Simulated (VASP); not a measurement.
# TiRh3 (Pm-3m) in VASP: further runs

The runs below take TiRh3 through single point, with PBEsol, r2SCAN.

Everything below comes from runs of VASP 6.6.1. Logs are shortened: lines on timing, memory, paths and dates and some standing lists are left out, and cuts for length are marked.

### 1 The cell of the first run

It takes space group Pm-3m (No. 221, cubic). Conventional cell: a = 3.766 Å, b = 3.766 Å, c = 3.766 Å, α = 90.00°, β = 90.00°, γ = 90.00°. Within 3.5 Å of Ti (site symmetry m-3m) lie 12 Rh at 2.66 Å. Rh (site symmetry 4/mmm) has 4 Ti at 2.66 Å and 8 Rh at 2.66 Å within 3.5 Å.

### 2 Single point, PBEsol (strained)

File INCAR:

```
SYSTEM = TiRh3
ALGO     = Fast           ! electronic algorithm
EDIFF    = 1E-6           ! SCF threshold, eV
ENCUT    = 520            ! plane-wave cutoff, eV
GGA      = PS             ! functional
ISIF     = 2              ! what is computed and relaxed
ISMEAR   = 0              ! smearing method
LASPH    = .True.         ! aspherical terms in the spheres
LCHARG   = .False.        ! write CHGCAR
LREAL    = .False.        ! projectors in reciprocal space
LWAVE    = .False.        ! write WAVECAR
NBANDS   = 36             ! bands
NELM     = 100            ! most SCF steps
PREC     = Accurate       ! precision mode
SIGMA    = 0.1            ! smearing width, eV
```

File KPOINTS:

```
k-points
0
Gamma
  12 12 12
  0 0 0
```

File POSCAR:

```
TiRh3
1.0
    3.7656255000      0.0000000000      0.0000000000
    0.0000000000      3.7656255000      0.0000000000
    0.0000000000      0.0000000000      3.7656255000
Ti Rh
1 3
Direct
    0.0000000000      0.0000000000      0.0000000000
    0.0000000000      0.5000000000      0.5000000000
    0.5000000000      0.0000000000      0.5000000000
    0.5000000000      0.5000000000      0.0000000000
```

Potentials or basis: VASP PAW PBE potentials, release 64 (Ti_sv, Rh_pv).

Started as:

```bash
> cat potpaw_PBE.64/Ti_sv/POTCAR potpaw_PBE.64/Rh_pv/POTCAR > POTCAR
> mpirun -np 1 vasp_std > vasp.out
```

OUTCAR:

```text
SYSTEM = TiRh3
   EDIFF = 1E-6
   ENCUT = 520
   GGA = PS
   ISIF = 2
   ISMEAR = 0
   LASPH = .True.
   LREAL = .False.
   NELM = 100
   PREC = Accurate

 ion  position               nearest neighbor table
   1  0.000  0.000  0.000-   2 2.66   3 2.66   4 2.66   2 2.66   3 2.66   2 2.66   4 2.66   2 2.66
                             3 2.66   4 2.66   3 2.66   4 2.66
   2  0.000  0.500  0.500-   1 2.66   3 2.66   4 2.66   1 2.66   4 2.66   1 2.66   3 2.66   1 2.66
                             3 2.66   4 2.66   4 2.66   3 2.66
   3  0.500  0.000  0.500-   1 2.66   2 2.66   4 2.66   1 2.66   4 2.66   2 2.66   4 2.66   4 2.66
                             1 2.66   2 2.66   1 2.66   2 2.66
   4  0.500  0.500  0.000-   1 2.66   2 2.66   3 2.66   2 2.66   3 2.66   1 2.66   3 2.66   3 2.66
                             1 2.66   2 2.66   2 2.66   1 2.66

  LATTYP: Found a simple cubic cell.
 ALAT       =     3.7656255000

  Lattice vectors:

 A1 = (   3.7656255000,   0.0000000000,   0.0000000000)
 A2 = (   0.0000000000,   3.7656255000,   0.0000000000)
 A3 = (   0.0000000000,   0.0000000000,   3.7656255000)

Analysis of symmetry for initial positions (statically):
=====================================================================
 Subroutine PRICEL returns:
 Original cell was already a primitive cell.

 Routine SETGRP: Setting up the symmetry group for a
 simple cubic supercell.

 Subroutine GETGRP returns: Found 48 space group operations
 (whereof 48 operations were pure point group operations)
 out of a pool of 48 trial point group operations.

The static configuration has the point symmetry O_h .

Analysis of symmetry for dynamics (positions and initial velocities):
=====================================================================
 Subroutine PRICEL returns:
 Original cell was already a primitive cell.

 Routine SETGRP: Setting up the symmetry group for a
 simple cubic supercell.

 Subroutine GETGRP returns: Found 48 space group operations
 (whereof 48 operations were pure point group operations)
 out of a pool of 48 trial point group operations.

The dynamic configuration has the point symmetry O_h .

 Subroutine INISYM returns: Found 48 space group operations
 (whereof 48 operations are pure point group operations),
 and found     1 'primitive' translations

----------------------------------------------------------------------------------------

[... 90 lines left out ...]
   ISPIN  =      1    spin polarized calculation?
   LNONCOLLINEAR =      F non collinear calculations
   LSORBIT =      F    spin-orbit coupling
   LASPH  =      T    aspherical Exc in radial PAW
   ENCUT  =  520.0 eV  38.22 Ry    6.18 a.u.   7.00  7.00  7.00*2*pi/ulx,y,z
   NELM   =    100;   NELMIN=  2; NELMDL= -5     # of ELM steps
   EDIFF  = 0.1E-05   stopping-criterion for ELM
   LREAL  =      F    real-space projection
   EDIFFG = 0.1E-04   stopping-criterion for IOM
   NSW    =      0    number of steps for IOM
   IBRION =     -1    ionic relax: 0-MD 1-quasi-New 2-CG
   NFREE  =      0    steps in history (QN), initial steepest desc. (CG)
   ISIF   =      2    stress and relaxation
   ISYM   =      2    0-nonsym 1-usesym 2-fastsym
   POTIM  = 0.5000    time-step for ionic-motion
   TEBEG  =    0.0;   TEEND  =   0.0 temperature during run
   PSTRESS=    0.0 pullay stress
   NELECT =      57.0000    total number of electrons
   NUPDOWN=      -1.0000    fix difference up-down
   EMIN   =  10.00;   EMAX   =-10.00  energy-range for DOS
   EFERMI =   0.00;   METHOD = LEGACY
   ISMEAR =     0;   SIGMA  =   0.10  broadening in eV -4-tet -1-fermi 0-gaus
   EFERMI_NEDOS =   21; number of points for ismear=-14 and -15
   IALGO  =     68    algorithm
   IMIX   =      4    mixing-type and parameters
     AMIX     =   0.40;   BMIX     =  1.00
     AMIX_MAG =   1.60;   BMIX_MAG =  1.00
  volume/ion in A,a.u.               =      13.35        90.08
  Fermi-wavevector in a.u.,A,eV,Ry     =   1.673129  3.161755 38.087596  2.799359
  Thomas-Fermi vector in A             =   2.758154
   LORBIT       =      0    0 simple, 1 ext, 2 COOP (PROOUT), +10 PAW based schemes
   GGA     = PS    functional components
   LHFCALC =     F    Hartree Fock is set to
   AEXX    =    0.0000 exact exchange contribution
   IVDW    =     0    specifies the selected vdW correction
   LEPSILON=     F    determine dielectric tensor
   LRPA    =     F    only Hartree local field effects (RPA)
 non-spin polarized calculation
 RMM-DIIS sequential band-by-band and
 Gauss-broadening in eV      SIGMA  =   0.10
  energy-cutoff  :      520.00
  volume of cell :       53.40
 maximum number of plane-waves:      1472
   NGX = 15   NGY = 15   NGZ = 15

 number of electron      57.0000017 magnetization

 Free energy of the ion-electron system (eV)
  ---------------------------------------------------
  ext. energy  EPLUGINS =         0.00000000
  ---------------------------------------------------
  free energy    TOTEN  =       -35.27909667 eV

  energy without entropy =      -35.26223773  energy(sigma->0) =      -35.27066720

 E-fermi :  11.8123     XC(G=0): -14.0468

 val. band max:       11.8117093839   @ k =   0.4167   0.3333   0.0833
 cond. band min:      11.8182980421   @ k =   0.3333   0.0833   0.0833
 fundamental gap:      0.0065886582
 Fermi energy:        11.8123121451

 k-point     1 :       0.0000    0.0000    0.0000
  band No.  band energies     occupation
      1     -44.7983      2.00000
      2     -34.8033      2.00000
      3     -34.8033      2.00000
      4     -34.8033      2.00000
      5     -34.4675      2.00000
      6     -34.4675      2.00000
[... 925 lines left out ...]
     35      15.2209      0.00000
     36      17.1852      0.00000

 [... further k-points ...]
[... 5 lines left out ...]
  --------------------------------------------------------------------------------------
  -------------------------------------------------------------------------------------
  Total        2.4812222      2.4812222      2.4812222     -0.0000000     -0.0000000      0.0000000
  in kB       74.4500287     74.4500287     74.4500287     -0.0000000     -0.0000000      0.0000000
  external PRESSURE =      74.4500287 kB  Pullay stress =       0.0000000 kB

 VOLUME and BASIS-vectors are now :
 -----------------------------------------------------------------------------
  energy-cutoff  :      520.00
  volume of cell :       53.40
      direct lattice vectors                 reciprocal lattice vectors
     3.765625500  0.000000000  0.000000000     0.265560131  0.000000000  0.000000000
     0.000000000  3.765625500  0.000000000     0.000000000  0.265560131  0.000000000
     0.000000000  0.000000000  3.765625500     0.000000000  0.000000000  0.265560131

 POSITION                                       TOTAL-FORCE (eV/Angst)
 -----------------------------------------------------------------------------------
      0.00000      0.00000      0.00000         0.000000      0.000000      0.000000
      0.00000      1.88281      1.88281         0.000000      0.000000      0.000000
      1.88281      0.00000      1.88281         0.000000      0.000000      0.000000
      1.88281      1.88281      0.00000         0.000000      0.000000      0.000000
 -----------------------------------------------------------------------------------
    total drift:                                0.000000      0.000000      0.000000

  FREE ENERGIE OF THE ION-ELECTRON SYSTEM (eV)
  ---------------------------------------------------
  free  energy   TOTEN  =       -35.2790966696 eV

  energy  without entropy=      -35.2622377333  energy(sigma->0) =      -35.27066720
```

Run time: 2.3 min. Hardware: 1 thread of AMD EPYC 9R45 (Zen 5), shared host; peak memory 0.22 GiB.

What came out:

- Free energy: -35.2791 eV
- Pressure: 7.4 GPa
- Band gap on the k mesh: zero (an odd number of electrons rules out a gap without spin polarisation)

Caveat: the cell differs from its parent crystal (strained); the cell stands under pressure; the PAW data sets were made with another functional, which shifts forces and pressure a little.

### 3 Single point, PBEsol (strained)

File INCAR:

```
SYSTEM = TiRh3
  ALGO = Fast
  EDIFF = 1E-6
  ENCUT = 520
  GGA = PS
  ISIF = 2
  ISMEAR = 0
  LASPH = .TRUE.
  LCHARG = .TRUE.
  LELF = .TRUE.
  LREAL = .FALSE.
  LVHAR = .TRUE.
  LWAVE = .FALSE.
  NBANDS = 36
  NELM = 60
  PREC = Accurate
  SIGMA = 0.1
```

File KPOINTS:

```
k-points
0
G
  12 12 12
  0 0 0
```

File POSCAR:

```
TiRh3
1.0
    3.8530346400      0.0000000000      0.0000000000
    0.0000000000      3.8530346400      0.0000000000
    0.0000000000      0.0000000000      3.8530346400
Ti Rh
1 3
Direct
    0.0000000000      0.0000000000      0.0000000000
    0.0000000000      0.5000000000      0.5000000000
    0.5000000000      0.0000000000      0.5000000000
    0.5000000000      0.5000000000      0.0000000000
```

Potentials or basis: VASP PAW PBE potentials, release 64 (Ti_sv, Rh_pv).

Started as:

```bash
> cat potpaw_PBE.64/Ti_sv/POTCAR potpaw_PBE.64/Rh_pv/POTCAR > POTCAR
> mpirun -np 1 vasp_std > vasp.out
```

OUTCAR:

```text
SYSTEM = TiRh3
   EDIFF = 1E-6
   ENCUT = 520
   GGA = PS
   ISIF = 2
   ISMEAR = 0
   LASPH = .TRUE.
   LREAL = .FALSE.
   NELM = 60
   PREC = Accurate

 ion  position               nearest neighbor table
   1  0.000  0.000  0.000-   2 2.72   3 2.72   4 2.72   2 2.72   3 2.72   2 2.72   4 2.72   2 2.72
                             3 2.72   4 2.72   3 2.72   4 2.72
   2  0.000  0.500  0.500-   1 2.72   3 2.72   4 2.72   1 2.72   4 2.72   1 2.72   3 2.72   1 2.72
                             3 2.72   4 2.72   4 2.72   3 2.72
[... 1143 lines left out ...]
  --------------------------------------------------------------------------------------
  -------------------------------------------------------------------------------------
  Total       -3.5109992     -3.5109992     -3.5109992      0.0000000     -0.0000000      0.0000000
  in kB      -98.3405377    -98.3405377    -98.3405377      0.0000000     -0.0000000      0.0000000
  external PRESSURE =     -98.3405377 kB  Pullay stress =       0.0000000 kB

 VOLUME and BASIS-vectors are now :
 -----------------------------------------------------------------------------
  energy-cutoff  :      520.00
  volume of cell :       57.20
      direct lattice vectors                 reciprocal lattice vectors
     3.853034640  0.000000000  0.000000000     0.259535689  0.000000000  0.000000000
     0.000000000  3.853034640  0.000000000     0.000000000  0.259535689  0.000000000
     0.000000000  0.000000000  3.853034640     0.000000000  0.000000000  0.259535689

 POSITION                                       TOTAL-FORCE (eV/Angst)
 -----------------------------------------------------------------------------------
      0.00000      0.00000      0.00000         0.000000      0.000000      0.000000
      0.00000      1.92652      1.92652         0.000000      0.000000      0.000000
      1.92652      0.00000      1.92652         0.000000      0.000000      0.000000
      1.92652      1.92652      0.00000         0.000000      0.000000      0.000000
 -----------------------------------------------------------------------------------
    total drift:                                0.000000      0.000000     -0.000000

  FREE ENERGIE OF THE ION-ELECTRON SYSTEM (eV)
  ---------------------------------------------------
  free  energy   TOTEN  =       -35.2400268639 eV

  energy  without entropy=      -35.2210578674  energy(sigma->0) =      -35.23054237
```

stdout:

```text
POSCAR found type information on POSCAR TiRh
 POSCAR found :  2 types and       4 ions
 scaLAPACK will be used
 -----------------------------------------------------------------------------
|                                                                             |
|                                                                             |
|     You enforced a specific xc type in the INCAR file but a different       |
|     I HOPE YOU KNOW WHAT YOU ARE DOING!                                     |
|                                                                             |
 -----------------------------------------------------------------------------

 LDA part: xc-table for (Slater+PW92), standard interpolation
 POSCAR, INCAR and KPOINTS ok, starting setup
 FFT: planning ... GRIDC
 FFT: planning ... GRID_SOFT
 FFT: planning ... GRID
 WAVECAR not read
 entering main loop
WARNING in EDDRMM: call to ZHEGV failed, returncode =   6  3     22
WARNING in EDDRMM: call to ZHEGV failed, returncode =   6  3     16
WARNING in EDDRMM: call to ZHEGV failed, returncode =   8  4     29
WARNING in EDDRMM: call to ZHEGV failed, returncode =   8  4     12
WARNING in EDDRMM: call to ZHEGV failed, returncode =   6  3     20
WARNING in EDDRMM: call to ZHEGV failed, returncode =   6  3     15
WARNING in EDDRMM: call to ZHEGV failed, returncode =   6  3     32
WARNING in EDDRMM: call to ZHEGV failed, returncode =   8  4     21
WARNING in EDDRMM: call to ZHEGV failed, returncode =   8  4     15
```

Run time: 2.4 min. Hardware: 1 thread of AMD EPYC 9R45 (Zen 5), shared host; peak memory 0.24 GiB.

Results:

- Free energy: -35.2400 eV
- Pressure: -9.8 GPa
- Band gap on the k mesh: zero (an odd number of electrons rules out a gap without spin polarisation)

Levels at points of the mesh, in eV from the Fermi level:
```
           k point  band 25  band 26  band 27  band 28  band 29  band 30  band 31  band 32  band 33  band 34
(0.00, 0.00, 0.00)    -0.19     0.80     1.25     1.25     1.25     2.59     2.59     3.22     3.22     3.51
(0.50, 0.00, 0.00)    -1.19    -1.06    -1.06    -0.87     0.09     1.05     1.05     1.26     1.69     1.95
(0.50, 0.50, 0.00)    -1.54    -1.45    -1.45    -1.10    -0.72    -0.71     1.43     1.43     1.56     3.23
(0.50, 0.50, 0.50)    -1.50     0.84     0.84     0.84     0.99     1.03     1.03     1.03     2.46     2.46
```

Caveat: the cell differs from its parent crystal (strained); the cell stands under tension; the PAW data sets were made with another functional, which shifts forces and pressure a little.

### 4 Single point, r2SCAN (strained)

File POSCAR:

```
TiRh3
1.0
    3.8328544800      0.0000000000      0.0000000000
    0.0000000000      3.8328544800      0.0000000000
    0.0000000000      0.0000000000      3.8328544800
Ti Rh
1 3
Direct
    0.0000000000      0.0000000000      0.0000000000
    0.0000000000      0.5000000000      0.5000000000
    0.5000000000      0.0000000000      0.5000000000
    0.5000000000      0.5000000000      0.0000000000
```

File INCAR.step1:

```
SYSTEM = TiRh3
PREC = Accurate
ENCUT = 520
ISMEAR = 0
SIGMA = 0.1
LREAL = .FALSE.
LASPH = .TRUE.
NELM = 100
NBANDS = 36
GGA = PE
ALGO = Normal
EDIFF = 1E-4
LWAVE = .TRUE.
LCHARG = .FALSE.
```

File INCAR.step2:

```
SYSTEM = TiRh3
PREC = Accurate
ENCUT = 520
EDIFF = 1E-6
ISMEAR = 0
SIGMA = 0.1
LREAL = .FALSE.
LASPH = .TRUE.
NELM = 100
ALGO = Normal
ISIF = 2
LWAVE = .FALSE.
LCHARG = .FALSE.
METAGGA = R2SCAN
LMIXTAU = .TRUE.
NBANDS = 36
ISTART = 1
```

File KPOINTS:

```
Automatic mesh
0
G
  12 12 12
  0 0 0
```

Started as:

```bash
> cat potpaw_PBE.64/Ti_sv/POTCAR potpaw_PBE.64/Rh_pv/POTCAR > POTCAR
> cp INCAR.step1 INCAR
> mpirun -np 1 vasp_std > vasp.out
> cp INCAR.step2 INCAR
> mpirun -np 1 vasp_std > vasp.out
```

Run time: 5.3 min. Hardware: 1 thread of AMD EPYC 9R45 (Zen 5), shared host; peak memory 0.24 GiB.

The run converged. Its results:

```yaml
Free_energy: -88.0653 eV
Pressure: -1.3 GPa
Band_gap_on_the_k_mesh: zero (an odd number of electrons rules out a gap without spin polarisation)
```

Levels at points of the mesh, in eV from the Fermi level:
```
           k point  band 25  band 26  band 27  band 28  band 29  band 30  band 31  band 32  band 33  band 34
(0.00, 0.00, 0.00)    -0.29     0.83     1.36     1.36     1.36     2.75     2.75     3.35     3.35     3.35
(0.50, 0.00, 0.00)    -1.30    -1.16    -1.16    -0.97     0.01     1.11     1.11     1.37     1.84     2.09
(0.50, 0.50, 0.00)    -1.66    -1.63    -1.63    -1.14    -0.86    -0.73     1.51     1.51     1.70     3.47
(0.50, 0.50, 0.50)    -1.65     0.91     0.91     0.91     1.06     1.06     1.06     1.19     2.58     2.58
```

Caveat: the cell differs from its parent crystal (strained); the PAW data sets were made with another functional, which shifts forces and pressure a little.

### 5 Overview

| level | cell | gap on the mesh (eV) | pressure (GPa) |
| --- | --- | --- | --- |
| PBEsol | a = 3.766 Å, 4 atoms | none | 7.4 |
| PBEsol | a = 3.853 Å, 4 atoms | none | -9.8 |
| r2SCAN | a = 3.833 Å, 4 atoms | none | -1.3 |

Alike in all rows: task single point; potentials or basis VASP PAW PBE potentials, release 64 (Ti_sv, Rh_pv); no spin polarisation; k mesh 12 × 12 × 12; cutoff (eV) 520; smearing gaussian 0.1 eV.

Caveats: the PAW data sets were made with another functional, which shifts forces and pressure a little; the cell stands under pressure (at least some runs); the cell stands under tension (at least some runs).

Total energies depend on the potentials used, so only differences within one code and one set of settings carry meaning.
